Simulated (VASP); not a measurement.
# CoO (R3m) in VASP: further runs, part 2 of 2

VASP 6.6.1. The steps go on from the part before.

## (4) Xc static, PW91, collinear spin, ferromagnetic start

The input, POSCAR.step1:

```
CoO
1.0
    0.0000000000      2.1526053330      2.1526053330
    2.1526053330      0.0000000000      2.1526053330
    2.1526053330      2.1526053330      0.0000000000
Co O
1 1
Direct
    0.0000000000      0.0000000000      0.0000000000
    0.5000000000      0.5000000000      0.5000000000
```

The input, POSCAR.step2:

```
CoO
1.0
    0.0000000000      2.1315000000      2.1315000000
    2.1315000000      0.0000000000      2.1315000000
    2.1315000000      2.1315000000      0.0000000000
Co O
1 1
Direct
    0.0000000000      0.0000000000      0.0000000000
    0.5067716400      0.5067716400      0.5067716400
```

The input, INCAR:

```
SYSTEM = CoO
ALGO = Normal
EDIFF = 1E-7
ENCUT = 520
GGA = 91
GGA_COMPAT = .FALSE.
ISIF = 2
ISMEAR = 0
ISPIN = 2
KPAR = 2
LASPH = .TRUE.
LCHARG = .FALSE.
LMAXMIX = 4
LORBIT = 11
LREAL = .FALSE.
LWAVE = .FALSE.
MAGMOM = 2 0
NBANDS = 18
NELM = 150
PREC = Accurate
SIGMA = 0.02
VOSKOWN = 1
```

The input, KPOINTS:

```
k-points
0
Gamma
  12 12 12
```

Potentials or basis: VASP PAW PBE potentials, release 64 (Co, O).

On the command line:

```sh
cat potpaw_PBE.64/Co/POTCAR potpaw_PBE.64/O/POTCAR > POTCAR
cp POSCAR.step1 POSCAR
mpirun -np 2 vasp_std > vasp.out
rm WAVECAR CHG
cp POSCAR.step2 POSCAR
mpirun -np 2 vasp_std > vasp.out
```

OUTCAR:

```text
SYSTEM = CoO
   EDIFF = 1E-7
   ENCUT = 520
   GGA = 91
   ISIF = 2
   ISMEAR = 0
   ISPIN = 2
   LASPH = .TRUE.
   LORBIT = 11
   LREAL = .FALSE.
   NELM = 150
   PREC = Accurate

 ion  position               nearest neighbor table
   1  0.000  0.000  0.000-   2 2.10   2 2.10   2 2.10   2 2.16   2 2.16   2 2.16
   2  0.507  0.507  0.507-   1 2.10   1 2.10   1 2.10   1 2.16   1 2.16   1 2.16

  LATTYP: Found a face centered cubic cell.
 ALAT       =     4.2630000000

  Lattice vectors:

 A1 = (   0.0000000000,   2.1315000000,   2.1315000000)
 A2 = (   2.1315000000,   0.0000000000,   2.1315000000)
 A3 = (   2.1315000000,   2.1315000000,   0.0000000000)

Analysis of symmetry for initial positions (statically):
=====================================================================
 Subroutine PRICEL returns:
 Original cell was already a primitive cell.

 Routine SETGRP: Setting up the symmetry group for a
 face centered cubic supercell.

 Subroutine GETGRP returns: Found  6 space group operations
 (whereof  6 operations were pure point group operations)
 out of a pool of 48 trial point group operations.

The static configuration has the point symmetry C_3v.

Analysis of symmetry for dynamics (positions and initial velocities):
=====================================================================
 Subroutine PRICEL returns:
 Original cell was already a primitive cell.

 Routine SETGRP: Setting up the symmetry group for a
 face centered cubic supercell.

 Subroutine GETGRP returns: Found  6 space group operations
 (whereof  6 operations were pure point group operations)
 out of a pool of 48 trial point group operations.

The dynamic configuration has the point symmetry C_3v.

Analysis of structural, dynamic, and magnetic symmetry:
=====================================================================
 Subroutine PRICEL returns:
 Original cell was already a primitive cell.

 Routine SETGRP: Setting up the symmetry group for a
 face centered cubic supercell.

[... 154 lines left out ...]
  ---------------------------------------------------
  free energy    TOTEN  =       -13.08832828 eV

  energy without entropy =      -13.08751490  energy(sigma->0) =      -13.08792159

 E-fermi :   7.8069     XC(G=0): -12.4412

 val. band max:        7.8031282762   @ k =   0.4167   0.4167   0.4167
 cond. band min:       7.8089035018   @ k =   0.2500   0.2500   0.0000
 fundamental gap:      0.0057752256
 Fermi energy:         7.8068763625

 spin component 1

 k-point     1 :       0.0000    0.0000    0.0000
  band No.  band energies     occupation
      1     -12.3541      1.00000
      2       4.3896      1.00000
      3       4.3896      1.00000
      4       4.4493      1.00000
      5       4.6934      1.00000
      6       4.6934      1.00000
[... 493 lines left out ...]
     17      34.2487      0.00000
     18      36.1268      0.00000

 [... further k-points ...]

 spin component 2

 k-point     1 :       0.0000    0.0000    0.0000
  band No.  band energies     occupation
      1     -11.8159      1.00000
      2       5.2234      1.00000
      3       5.2237      1.00000
      4       5.2237      1.00000
      5       6.7339      1.00000
      6       6.7340      1.00000
[... 493 lines left out ...]
     17      34.6409      0.00000
     18      36.6097      0.00000

 [... further k-points ...]

------------------------ aborting loop because EDIFF is reached ----------------------------------------

  FORCE on cell =-STRESS in cart. coord.  units (eV):
  Direction    XX          YY          ZZ          XY          YZ          ZX
  --------------------------------------------------------------------------------------
  -------------------------------------------------------------------------------------
  Total       -0.3280411     -0.3280411     -0.3280411     -0.0119957     -0.0119957     -0.0119957
  in kB      -27.1364411    -27.1364411    -27.1364411     -0.9923191     -0.9923191     -0.9923191
  external PRESSURE =     -27.1364411 kB  Pullay stress =       0.0000000 kB

 VOLUME and BASIS-vectors are now :
 -----------------------------------------------------------------------------
  energy-cutoff  :      520.00
  volume of cell :       19.37
      direct lattice vectors                 reciprocal lattice vectors
     0.000000000  2.131500000  2.131500000    -0.234576589  0.234576589  0.234576589
     2.131500000  0.000000000  2.131500000     0.234576589 -0.234576589  0.234576589
     2.131500000  2.131500000  0.000000000     0.234576589  0.234576589 -0.234576589

 POSITION                                       TOTAL-FORCE (eV/Angst)
 -----------------------------------------------------------------------------------
      0.00000      0.00000      0.00000         0.021483      0.021483      0.021483
      2.16037      2.16037      2.16037        -0.021483     -0.021483     -0.021483
 -----------------------------------------------------------------------------------
    total drift:                               -0.002550     -0.002550     -0.002550

  FREE ENERGIE OF THE ION-ELECTRON SYSTEM (eV)
  ---------------------------------------------------
  free  energy   TOTEN  =       -13.0883282757 eV

  energy  without entropy=      -13.0875148983  energy(sigma->0) =      -13.08792159

 total charge

# of ion       s       p       d       tot
------------------------------------------
    1        0.292   0.354   7.151   7.797
    2        1.553   3.423   0.000   4.976
--------------------------------------------------
tot          1.845   3.777   7.151  12.774

 magnetization (x)

# of ion       s       p       d       tot
------------------------------------------
    1        0.020   0.017   2.520   2.557
    2        0.028   0.283   0.000   0.312
--------------------------------------------------
tot          0.048   0.301   2.520   2.869
```

OUTCAR.step1:

```text
SYSTEM = CoO
   EDIFF = 1E-7
   ENCUT = 520
   GGA = 91
   ISIF = 2
   ISMEAR = 0
   ISPIN = 2
   LASPH = .TRUE.
   LORBIT = 11
   LREAL = .FALSE.
   NELM = 150
   PREC = Accurate

[... 1262 lines left out ...]

 total charge

# of ion       s       p       d       tot
------------------------------------------
    1        0.284   0.334   7.128   7.746
    2        1.553   3.409   0.000   4.962
--------------------------------------------------
tot          1.837   3.743   7.128  12.708

 magnetization (x)

# of ion       s       p       d       tot
------------------------------------------
    1        0.019   0.016   2.555   2.591
    2        0.027   0.294   0.000   0.321
--------------------------------------------------
tot          0.047   0.310   2.555   2.912
```

OSZICAR.step1:

```text
N       E                     dE             d eps       ncg     rms          rms(c)
DAV:   1     0.782654313218E+02    0.78265E+02   -0.66426E+03  5312   0.954E+02
DAV:   2    -0.106438676442E+02   -0.88909E+02   -0.76830E+02  5478   0.219E+02
DAV:   3    -0.155385283545E+02   -0.48947E+01   -0.47452E+01  6022   0.553E+01
DAV:   4    -0.155883957288E+02   -0.49867E-01   -0.49824E-01  6264   0.535E+00
DAV:   5    -0.155895578088E+02   -0.11621E-02   -0.11619E-02  6412   0.818E-01    0.165E+01
DAV:   6    -0.145311048445E+02    0.10585E+01   -0.18159E+01  6616   0.609E+01    0.214E+01
DAV:   7    -0.132286788384E+02    0.13024E+01   -0.89951E+00  6486   0.499E+01    0.829E+00
DAV:   8    -0.130978460242E+02    0.13083E+00   -0.45726E-01  7252   0.102E+01    0.400E+00
DAV:   9    -0.131096052820E+02   -0.11759E-01   -0.36659E-01  7502   0.980E+00    0.282E+00
DAV:  10    -0.130695316266E+02    0.40074E-01   -0.16384E-01  7582   0.761E+00    0.329E-01
DAV:  11    -0.130713776751E+02   -0.18460E-02   -0.10106E-02  6218   0.804E-01    0.287E-01
DAV:  12    -0.130710943917E+02    0.28328E-03   -0.12018E-03  7848   0.615E-01    0.993E-02
DAV:  13    -0.130711209555E+02   -0.26564E-04   -0.28652E-04  7414   0.263E-01    0.806E-02
DAV:  14    -0.130710988930E+02    0.22062E-04   -0.27237E-05  7340   0.586E-02    0.378E-02
DAV:  15    -0.130710966199E+02    0.22730E-05   -0.31371E-05  7510   0.946E-02    0.492E-03
DAV:  16    -0.130710971389E+02   -0.51899E-06   -0.32083E-06  5840   0.135E-02    0.395E-03
DAV:  17    -0.130710970784E+02    0.60571E-07   -0.71309E-08  3406   0.350E-03
   1 F= -.13071097E+02 E0= -.13070654E+02  d E =-.885951E-03  mag=     2.9701
```

Wall time 55 s (2 MPI ranks of Intel Xeon 6975P-C (Granite Rapids), shared host); peak memory 0.21 GiB.

Results:

- Free energy: -13.0883 eV
- Pressure: -2.7 GPa
- Largest force: 0.037 eV/Å
- Band gap on the k mesh: none (metal or under the smearing width)
- Net moment: 2.92 μB per cell
- Site moments: Co +2.56; O +0.31 μB
- Valence electrons inside the program's atomic spheres: Co 7.80; O 4.98

Forces in eV/Å, atoms in the order of the input:
```
Co   0.021  0.021  0.021
O   -0.021 -0.021 -0.021
```

Stress tensor (GPa, compression positive):
```
-2.71 -0.10 -0.10
-0.10 -2.71 -0.10
-0.10 -0.10 -2.71
```

Levels at points of the mesh, in eV from the Fermi level:
Spin up:
| k point | band 6 | band 7 | band 8 | band 9 | band 10 | band 11 | band 12 | band 13 |
| --- | --- | --- | --- | --- | --- | --- | --- | --- |
| (0.00, 0.00, 0.00) | -3.11 | -2.90 | -2.90 | -2.88 | 1.02 | 16.90 | 18.11 | 18.11 |
| (0.50, 0.00, 0.00) | -2.37 | -1.83 | 0.10 | 0.12 | 5.11 | 9.30 | 13.44 | 13.45 |
| (0.50, 0.50, 0.50) | -2.37 | -1.83 | 0.12 | 0.12 | 5.11 | 9.30 | 13.43 | 13.43 |
| (0.50, 0.50, 0.00) | -2.82 | -2.35 | -2.11 | -2.10 | 5.86 | 9.82 | 11.68 | 15.72 |
Spin down:
| k point | band 2 | band 3 | band 4 | band 5 | band 6 | band 7 | band 8 | band 9 | band 10 | band 11 |
| --- | --- | --- | --- | --- | --- | --- | --- | --- | --- | --- |
| (0.00, 0.00, 0.00) | -2.58 | -2.58 | -2.58 | -1.07 | -1.07 | -1.03 | -0.01 | -0.01 | 1.56 | 16.84 |
| (0.50, 0.00, 0.00) | -7.52 | -4.63 | -4.61 | -0.12 | -0.12 | 0.18 | 2.58 | 2.61 | 5.43 | 10.08 |
| (0.50, 0.50, 0.50) | -7.52 | -4.63 | -4.63 | -0.12 | -0.12 | 0.19 | 2.62 | 2.62 | 5.41 | 10.08 |
| (0.50, 0.50, 0.00) | -6.33 | -3.81 | -3.80 | -2.16 | 0.13 | 0.14 | 0.44 | 0.88 | 6.68 | 10.30 |

Caveat: the PAW data sets were made with another functional, which shifts forces and pressure a little; a cell with one magnetic atom can't hold antiferromagnetic order, which such compounds often take; semilocal functionals often make such compounds metallic where correlation or magnetic order opens a gap, which also shifts bond lengths.
